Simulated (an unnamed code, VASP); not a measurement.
**Cross-check of Ca8Mg8Cu between VASP and the unnamed code**

One calculation is typed for both programs; each brings its own data sets and cutoff. How far apart do they land? The structure shown is the end of the VASP relaxation below.

Calculated with the unnamed code; plane waves, with VASP 6.6.1 beside it; single point at PBE.

## (1) The starting structure

The cell holds 17 atoms: 8 Ca, 8 Mg and 1 Cu. Its edges and angles: a = 8.055 Å, b = 5.580 Å, c = 23.362 Å, α = 90.0°, β = 90.0°, γ = 90.0°. It derives from CaMg, repeated 2×1×1. The (1 0 1) slab of CaMg, cut from the database cell (so at first; earlier steps may have moved the atoms). Vacuum lies along c.

## (2) VASP: relaxation, PBE

This run makes the geometry at which the two programs are then compared.

Lines of VASP's logs that name or quote its potential files are left out.

Contents of INCAR:

```
SYSTEM = Ca8Mg8Cu
PREC = Normal
ENCUT = 300
EDIFF = 1E-05
NELM = 120
ISMEAR = 0
SIGMA = 0.1
LREAL = Auto
ALGO = Fast
GGA = PE
NBANDS = 71
ISPIN = 2
MAGMOM = 0 0 0 0 0 0 0 0 0 0 0 0 0 0 0.6 0.6 0.6
LMAXMIX = 4
LORBIT = 11
LWAVE = .FALSE.
LCHARG = .FALSE.
NCORE = 3
IBRION = 2
NSW = 50
ISIF = 2
EDIFFG = -0.04
POTIM = 0.4
MAXMIX = 40
ISYM = 0
```

Contents of POSCAR:

```
Ca8Mg8Cu
1.0
    8.0547447600      0.0000000000      0.0000000000
    0.0000000000      5.5795941526      0.0000000000
    0.0000000000      0.0000000000     23.3620056354
Ca Mg Cu
8 8 1
Selective dynamics
Direct
    0.0000000000      0.2815011300      0.3210340800  F F F
    0.5000000000      0.2815011300      0.3210340800  F F F
    0.0000000000      0.8025018900      0.4403446900  F F F
    0.5000000000      0.8025018900      0.4403446900  F F F
   -0.0018286218      0.3229187009      0.5592425721  T T T
    0.5014869403      0.3236450335      0.5594049404  T T T
   -0.0019414854      0.8435814970      0.6789728904  T T T
    0.4993156756      0.8491419589      0.6798277675  T T T
    0.2500000000      0.7815011300      0.3210340800  F F F
    0.7500000000      0.7815011300      0.3210340800  F F F
    0.2500000000      0.3025018900      0.4403446900  F F F
    0.7500000000      0.3025018900      0.4403446900  F F F
    0.2487237178      0.8175951409      0.5597986750  T T T
    0.7502706829      0.8191032187      0.5590704059  T T T
    0.2498211149      0.3411169472      0.6788817920  T T T
    0.7502370852      0.3446309585      0.6785324883  T T T
    0.0014742815      0.2531943791      0.7764119311  T T T
```

Contents of KPOINTS:

```
Automatic mesh
0
Gamma
2 3 1
0 0 0
```

PAW data sets: Ca_pv, Mg and Cu (PBE family, release 64).

Run with:

```console
$ mpirun -np 3 vasp_std
```

Numbers of over 12 decimals in the logs are rounded to 6 here.

Log:

```text
[banner, memory and clock lines left out]
running    3 mpi-ranks, on    1 nodes
 distrk:  each k-point on    3 cores,    1 groups
 distr:  one band on    3 cores,    1 groups

 POSCAR found type information on POSCAR CaMgCu
 POSCAR found :  3 types and      17 ions
 LDA part: xc-table for (Slater+PW92), standard interpolation
 POSCAR, INCAR and KPOINTS ok, starting setup
 FFT: planning ... GRIDC
 FFT: planning ... GRID_SOFT
 FFT: planning ... GRID
 WAVECAR not read
 entering main loop
       N       E                     dE             d eps       ncg     rms          rms(c)
DAV:   1     0.743099758059E+03    0.74310E+03   -0.25351E+04  1440   0.890E+02
DAV:   2     0.826591343540E+02   -0.66044E+03   -0.64489E+03  1136   0.321E+02
DAV:   3    -0.207745976005E+02   -0.10343E+03   -0.99108E+02  1503   0.137E+02
DAV:   4    -0.300345956491E+02   -0.92600E+01   -0.91313E+01  1736   0.425E+01
DAV:   5    -0.304661442173E+02   -0.43155E+00   -0.43031E+00  1784   0.969E+00    0.146E+01
RMM:   6    -0.386459836450E+02   -0.81798E+01   -0.78650E+01  1418   0.298E+01    0.170E+01
RMM:   7    -0.315443502573E+02    0.71016E+01   -0.20758E+01  1335   0.168E+01    0.881E+00
RMM:   8    -0.292523785775E+02    0.22920E+01   -0.19431E+00  1371   0.561E+00    0.628E+00
RMM:   9    -0.278920800513E+02    0.13603E+01   -0.33162E+00  1504   0.581E+00    0.280E+00
RMM:  10    -0.273852938360E+02    0.50679E+00   -0.23533E+00  1432   0.403E+00    0.220E+00
RMM:  11    -0.271585026282E+02    0.22679E+00   -0.48815E-01  1496   0.253E+00    0.115E+00
RMM:  12    -0.272754882057E+02   -0.11699E+00   -0.96477E-02  1534   0.718E-01    0.726E-01
RMM:  13    -0.274482795598E+02   -0.17279E+00   -0.83117E-02  1368   0.713E-01    0.381E-01
RMM:  14    -0.275273966485E+02   -0.79117E-01   -0.25319E-02  1557   0.357E-01    0.294E-01
[...]
RMM:  25    -0.279086446759E+02   -0.14945E-02   -0.17328E-04  1177   0.254E-02    0.801E-03
RMM:  26    -0.279096784295E+02   -0.10338E-02   -0.11272E-04  1137   0.176E-02    0.554E-03
RMM:  27    -0.279103163442E+02   -0.63791E-03   -0.83972E-05  1058   0.137E-02    0.453E-03
RMM:  28    -0.279105229469E+02   -0.20660E-03   -0.28994E-05   953   0.973E-03    0.237E-03
RMM:  29    -0.279106371603E+02   -0.11421E-03   -0.20797E-05   913   0.959E-03    0.208E-03
RMM:  30    -0.279106807644E+02   -0.43604E-04   -0.13257E-05   730   0.872E-03    0.210E-03
RMM:  31    -0.279106918647E+02   -0.11100E-04   -0.63035E-06   652   0.809E-03    0.120E-03
RMM:  32    -0.279106972917E+02   -0.54269E-05   -0.37575E-06   592   0.734E-03
   1 F= -.27910697E+02 E0= -.27874199E+02  d E =-.279107E+02  mag=     0.0012
[... from here on, the cycles between the ionic steps are left out ...]
   2 F= -.27962301E+02 E0= -.27925425E+02  d E =-.516034E-01  mag=     0.0024
  17 F= -.28521506E+02 E0= -.28483590E+02  d E =-.744587E-02  mag=     0.0137
[...]
WARNING in EDDRMM: call to ZHEGV failed, returncode =   6  3     35
  18 F= -.28523948E+02 E0= -.28486136E+02  d E =-.244202E-02  mag=     0.0106
[...]
WARNING in EDDRMM: call to ZHEGV failed, returncode =   6  3     38
  19 F= -.28529488E+02 E0= -.28491994E+02  d E =-.798141E-02  mag=    -0.0066
[...]
WARNING in EDDRMM: call to ZHEGV failed, returncode =   6  3     46
  20 F= -.28530681E+02 E0= -.28493704E+02  d E =-.917496E-02  mag=    -0.0071
  21 F= -.28531430E+02 E0= -.28494308E+02  d E =-.992385E-02  mag=    -0.0026
  22 F= -.28534999E+02 E0= -.28497729E+02  d E =-.356928E-02  mag=    -0.0048
  23 F= -.28535793E+02 E0= -.28498402E+02  d E =-.436302E-02  mag=    -0.0028
 curvature:  -5.39 expect dE=-0.164E-02 dE for cont linesearch -0.200E-05
 trial: gam= 0.31701 g(F)=  0.304E-03 g(S)=  0.000E+00 ort =-0.234E-04 (trialstep = 0.530E+01)
 search vector abs. value=  0.437E-03
 bond charge predicted
       N       E                     dE             d eps       ncg     rms          rms(c)
DAV:   1    -0.285349166756E+02    0.88301E-03   -0.97060E-01  1484   0.307E+00    0.103E-01
RMM:   2    -0.285362287090E+02   -0.13120E-02   -0.16161E-02  1310   0.664E-01    0.671E-02
RMM:   3    -0.285369307367E+02   -0.70203E-03   -0.69747E-03  1470   0.320E-01    0.366E-02
RMM:   4    -0.285369835431E+02   -0.52806E-04   -0.75897E-04  1418   0.104E-01    0.342E-02
RMM:   5    -0.285370144262E+02   -0.30883E-04   -0.12921E-04  1331   0.403E-02    0.285E-02
RMM:   6    -0.285370902018E+02   -0.75776E-04   -0.37816E-05   946   0.221E-02    0.245E-02
RMM:   7    -0.285371056137E+02   -0.15412E-04   -0.45180E-05   916   0.216E-02    0.193E-02
RMM:   8    -0.285371090845E+02   -0.34708E-05   -0.13740E-05   768   0.159E-02
  24 F= -.28537109E+02 E0= -.28499729E+02  d E =-.131584E-02  mag=    -0.0058
 trial-energy change:   -0.001316  1 .order   -0.001242   -0.001572   -0.000912
 step:   8.7787(harm= 12.6281)  dis= 0.01528  next Energy=   -28.537429 (dE=-0.164E-02)
 reached required accuracy - stopping structural energy minimisation
```

Hardware: 3 MPI ranks of AMD EPYC 7R43 (Zen 3), shared host.

From OUTCAR (step 2):

```text
ion  position               nearest neighbor table
   1  0.000  0.282  0.321-  11 3.44  12 3.44   9 3.44  10 3.44   9 3.44  10 3.44   3 3.86   3 4.03
                             2 4.03   2 4.03
   2  0.500  0.282  0.321-  11 3.44  12 3.44   9 3.44  10 3.44   9 3.44  10 3.44   4 3.86   4 4.03
                             1 4.03   1 4.03
   3  0.000  0.803  0.440-  14 3.43  13 3.44   9 3.44  10 3.44  11 3.44  12 3.44  11 3.44  12 3.44
                             5 3.86   1 3.86   5 4.02   1 4.03   4 4.03   4 4.03
   4  0.500  0.803  0.440-  14 3.43  10 3.44   9 3.44  12 3.44  11 3.44  11 3.44  12 3.44  13 3.45
                             6 3.86   2 3.86   6 4.02   2 4.03   3 4.03   3 4.03
   5  0.998  0.323  0.559-  14 3.41  13 3.42  12 3.42  16 3.43  11 3.44  14 3.45  15 3.45  13 3.47
                             3 3.86   7 3.87   6 4.00   3 4.02   7 4.03   6 4.05
   6  0.501  0.324  0.559-  14 3.41  13 3.43  12 3.43  16 3.43  11 3.44  15 3.45  14 3.46  13 3.48
                             4 3.86   8 3.86   5 4.00   4 4.02   5 4.05   8 4.06
   7  0.998  0.844  0.679-  17 3.23  16 3.43  16 3.44  15 3.44  14 3.44  13 3.44  15 3.46   5 3.87
                             8 4.02   5 4.03   8 4.04
   8  0.499  0.849  0.680-  15 3.40  16 3.42  13 3.46  16 3.47  14 3.47  15 3.47   6 3.86   7 4.02
                             7 4.04   6 4.06
   9  0.250  0.782  0.321-   3 3.44   4 3.44   1 3.44   2 3.44   1 3.44   2 3.44
  10  0.750  0.782  0.321-   3 3.44   4 3.44   1 3.44   2 3.44   1 3.44   2 3.44
  11  0.250  0.303  0.440-   1 3.44   2 3.44   3 3.44   4 3.44   3 3.44   4 3.44   5 3.44   6 3.44

 Found      4 irreducible k-points:

   k-points           NKPTS =      4   k-points in BZ     NKDIM =      4   number of bands    NBANDS=     71

   dimension x,y,z NGX =    36 NGY =   24 NGZ =  100
   dimension x,y,z NGXF=    72 NGYF=   48 NGZF=  200

   ENCUT  =  300.0 eV  22.05 Ry    4.70 a.u.  11.38  7.88 32.99*2*pi/ulx,y,z

   NELECT =      91.0000    total number of electrons

 k-points in reciprocal lattice and weights: Automatic mesh
   0.00000000  0.00000000  0.00000000       0.167
   0.50000000  0.00000000  0.00000000       0.167
   0.00000000  0.33333333  0.00000000       0.333
   0.50000000  0.33333333  0.00000000       0.333

 average (electrostatic) potential at core
       1 -52.5309       2 -52.5518       3 -51.9452       4 -51.9590       5 -52.0169
       6 -51.7795       7 -52.2234       8 -52.4999       9 -42.4223      10 -42.4225
      11 -42.1417      12 -42.1416      13 -42.1538      14 -42.1539      15 -42.1569
      16 -42.1574      17 -71.5429

 E-fermi :  -0.3800

 spin component 1
 k-point     1 :       0.0000    0.0000    0.0000
  band No.  band energies     occupation
    ...
     43      -0.7221      1.00000
     44      -0.6983      1.00000
     45      -0.6193      0.99964
     46      -0.4724      0.90425
     47      -0.4341      0.77794
     48      -0.2466      0.02956
     49      -0.1926      0.00402
     50       0.1268      0.00000
     51       0.1682      0.00000
     52       0.4747      0.00000
    ...

 k-point     2 :       0.5000    0.0000    0.0000
  band No.  band energies     occupation
    ...
     41      -0.6517      0.99994
     42      -0.5651      0.99557
     43      -0.5492      0.99165
     44      -0.4633      0.88047
     45      -0.4430      0.81352
     46      -0.3618      0.39831
     47      -0.3224      0.20742
     48      -0.3167      0.18534
     49      -0.1404      0.00035
     50      -0.0248      0.00000
    ...

 k-point     3 :       0.0000    0.3333    0.0000
  band No.  band energies     occupation
    ...
     42      -1.5511      1.00000
     43      -1.1516      1.00000
     44      -0.8730      1.00000
     45      -0.7158      1.00000
     46      -0.6288      0.99978
     47      -0.2687      0.05770
     48      -0.2185      0.01118
     49       0.0316      0.00000
     50       0.1712      0.00000
     51       0.1884      0.00000
    ...

 k-point     4 :       0.5000    0.3333    0.0000
  band No.  band energies     occupation
    ...
     40      -1.6454      1.00000
     41      -1.2595      1.00000
     42      -1.0724      1.00000
     43      -1.0049      1.00000
     44      -0.5966      0.99890
     45      -0.3414      0.29235
     46      -0.2481      0.03105
     47      -0.2134      0.00922
     48      -0.0042      0.00000
     49       0.0366      0.00000
    ...

 spin component 2
 k-point     1 :       0.0000    0.0000    0.0000
  band No.  band energies     occupation
    ...
     43      -0.7224      1.00000
     44      -0.6988      1.00000
     45      -0.6197      0.99965
     46      -0.4727      0.90501
     47      -0.4347      0.78039
     48      -0.2469      0.02987
     49      -0.1930      0.00408
     50       0.1266      0.00000
     51       0.1683      0.00000
     52       0.4744      0.00000
    ...

 k-point     2 :       0.5000    0.0000    0.0000
  band No.  band energies     occupation
    ...
     41      -0.6522      0.99994
     42      -0.5654      0.99563
     43      -0.5497      0.99178
     44      -0.4636      0.88147
     45      -0.4435      0.81538
     46      -0.3624      0.40183
     47      -0.3228      0.20920
     48      -0.3173      0.18753
     49      -0.1407      0.00036
     50      -0.0251      0.00000
    ...

  Total       -4.2330033      1.6232885     -1.0021312      0.0022476     -0.3925636      0.0009067
  in kB       -6.4594371      2.4770899     -1.5292224      0.0034297     -0.5990404      0.0013836
  external PRESSURE =      -1.8371899 kB  Pullay stress =       0.0000000 kB

  energy-cutoff  :      300.00
  volume of cell :     1049.94
      direct lattice vectors                 reciprocal lattice vectors
     8.054744760  0.000000000  0.000000000     0.124150427  0.000000000  0.000000000
     0.000000000  5.579594153  0.000000000     0.000000000  0.179224505  0.000000000
     0.000000000  0.000000000 23.362005635     0.000000000  0.000000000  0.042804544

 POSITION                                       TOTAL-FORCE (eV/Angst)
 -----------------------------------------------------------------------------------
      0.00000      1.57066      7.50000         0.000053      0.037423     -0.014583
      4.02737      1.57066      7.50000        -0.000243      0.035915      0.016031
      0.00000      4.47763     10.28734         0.000360     -0.026034     -0.026140
      4.02737      4.47763     10.28734        -0.000437     -0.021146     -0.059067
      8.05444      1.72176     13.10727         0.000231      0.001111      0.011097
      4.02739      1.72651     12.96242         0.000372     -0.014005      0.010308
      8.05437      4.53919     15.89256         0.000787      0.021908      0.007943
      4.02732      4.57690     15.88623         0.000561     -0.002272     -0.005177
      2.01369      4.36046      7.50000        -0.029261      0.010586      0.118780
      6.04106      4.36046      7.50000         0.029083      0.010598      0.118729
      2.01369      1.68784     10.28734        -0.083444     -0.006607     -0.068626
      6.04106      1.68784     10.28734         0.083137     -0.006711     -0.068447
      2.00831      4.51333     13.12934        -0.006891     -0.000797      0.000737
      6.04667      4.51374     13.12791         0.005739     -0.001417      0.002942
      2.23949      1.78991     15.67025         0.013697     -0.025544     -0.005903
      5.81459      1.78876     15.67157        -0.013212     -0.023309     -0.007122
      0.00001      1.74463     16.96010        -0.000531      0.010299     -0.031503
 -----------------------------------------------------------------------------------
    total drift:                                0.001511     -0.000350      0.000648

  FREE ENERGIE OF THE ION-ELECTRON SYSTEM (eV)
  ---------------------------------------------------
  free  energy   TOTEN  =       -28.5371090845 eV

  energy  without entropy=      -28.4623494041  energy(sigma->0) =      -28.49972924

 reached required accuracy - stopping structural energy minimisation

 total charge
# of ion       s       p       d       tot
------------------------------------------
    1        0.280   6.112   0.291   6.683
    2        0.282   6.109   0.293   6.684
    3        0.258   6.135   0.348   6.740
    4        0.268   6.135   0.345   6.748
    5        0.262   6.141   0.330   6.733
    6        0.270   6.143   0.384   6.797
    7        0.273   6.120   0.337   6.729
    8        0.283   6.114   0.318   6.715
    9        0.246   0.093   0.003   0.342
   10        0.246   0.093   0.003   0.342
   11        0.232   0.110   0.005   0.347
   12        0.232   0.110   0.005   0.347
   13        0.230   0.109   0.005   0.343
   14        0.230   0.109   0.005   0.343
   15        0.240   0.115   0.007   0.362
   16        0.240   0.115   0.007   0.362
   17        0.555   0.121   9.225   9.902
--------------------------------------------------
tot          4.627  49.982  11.909  66.519

 magnetization (x)
# of ion       s       p       d       tot
------------------------------------------
    1        0.000  -0.000  -0.000  -0.000
    2       -0.000  -0.000  -0.000  -0.000
    3       -0.000  -0.000  -0.000  -0.000
    4       -0.000  -0.000  -0.000  -0.000
    5       -0.000  -0.000  -0.000  -0.000
    6       -0.000  -0.000  -0.000  -0.000
    7       -0.000  -0.000  -0.000  -0.000
    8       -0.000  -0.000  -0.000  -0.000
    9        0.000  -0.000  -0.000  -0.000
   10        0.000  -0.000  -0.000  -0.000
   11        0.000  -0.000  -0.000  -0.000
   12        0.000  -0.000  -0.000  -0.000
   13        0.000  -0.000  -0.000  -0.000
   14        0.000  -0.000  -0.000  -0.000
   15        0.000  -0.000  -0.000  -0.000
   16        0.000  -0.000  -0.000  -0.000
   17        0.000  -0.000  -0.000  -0.000
--------------------------------------------------
tot         -0.000  -0.000  -0.001  -0.001

[... 2 further parts left out ...]
```

(Part 1 of 2 ends here.)

[Lines on the potential files, build, host, timing and source positions are cut from VASP's logs without a mark.]

[Logs are printed without paths, hosts, clocks, repeated set-up lines and the standing remarks that a program may print on its own settings, such as how far it seeks lower states.]

[Hosts, paths, dates, database ids (printed as entryN), source tags and the programs' standing remarks are cut or masked in the printed files.]
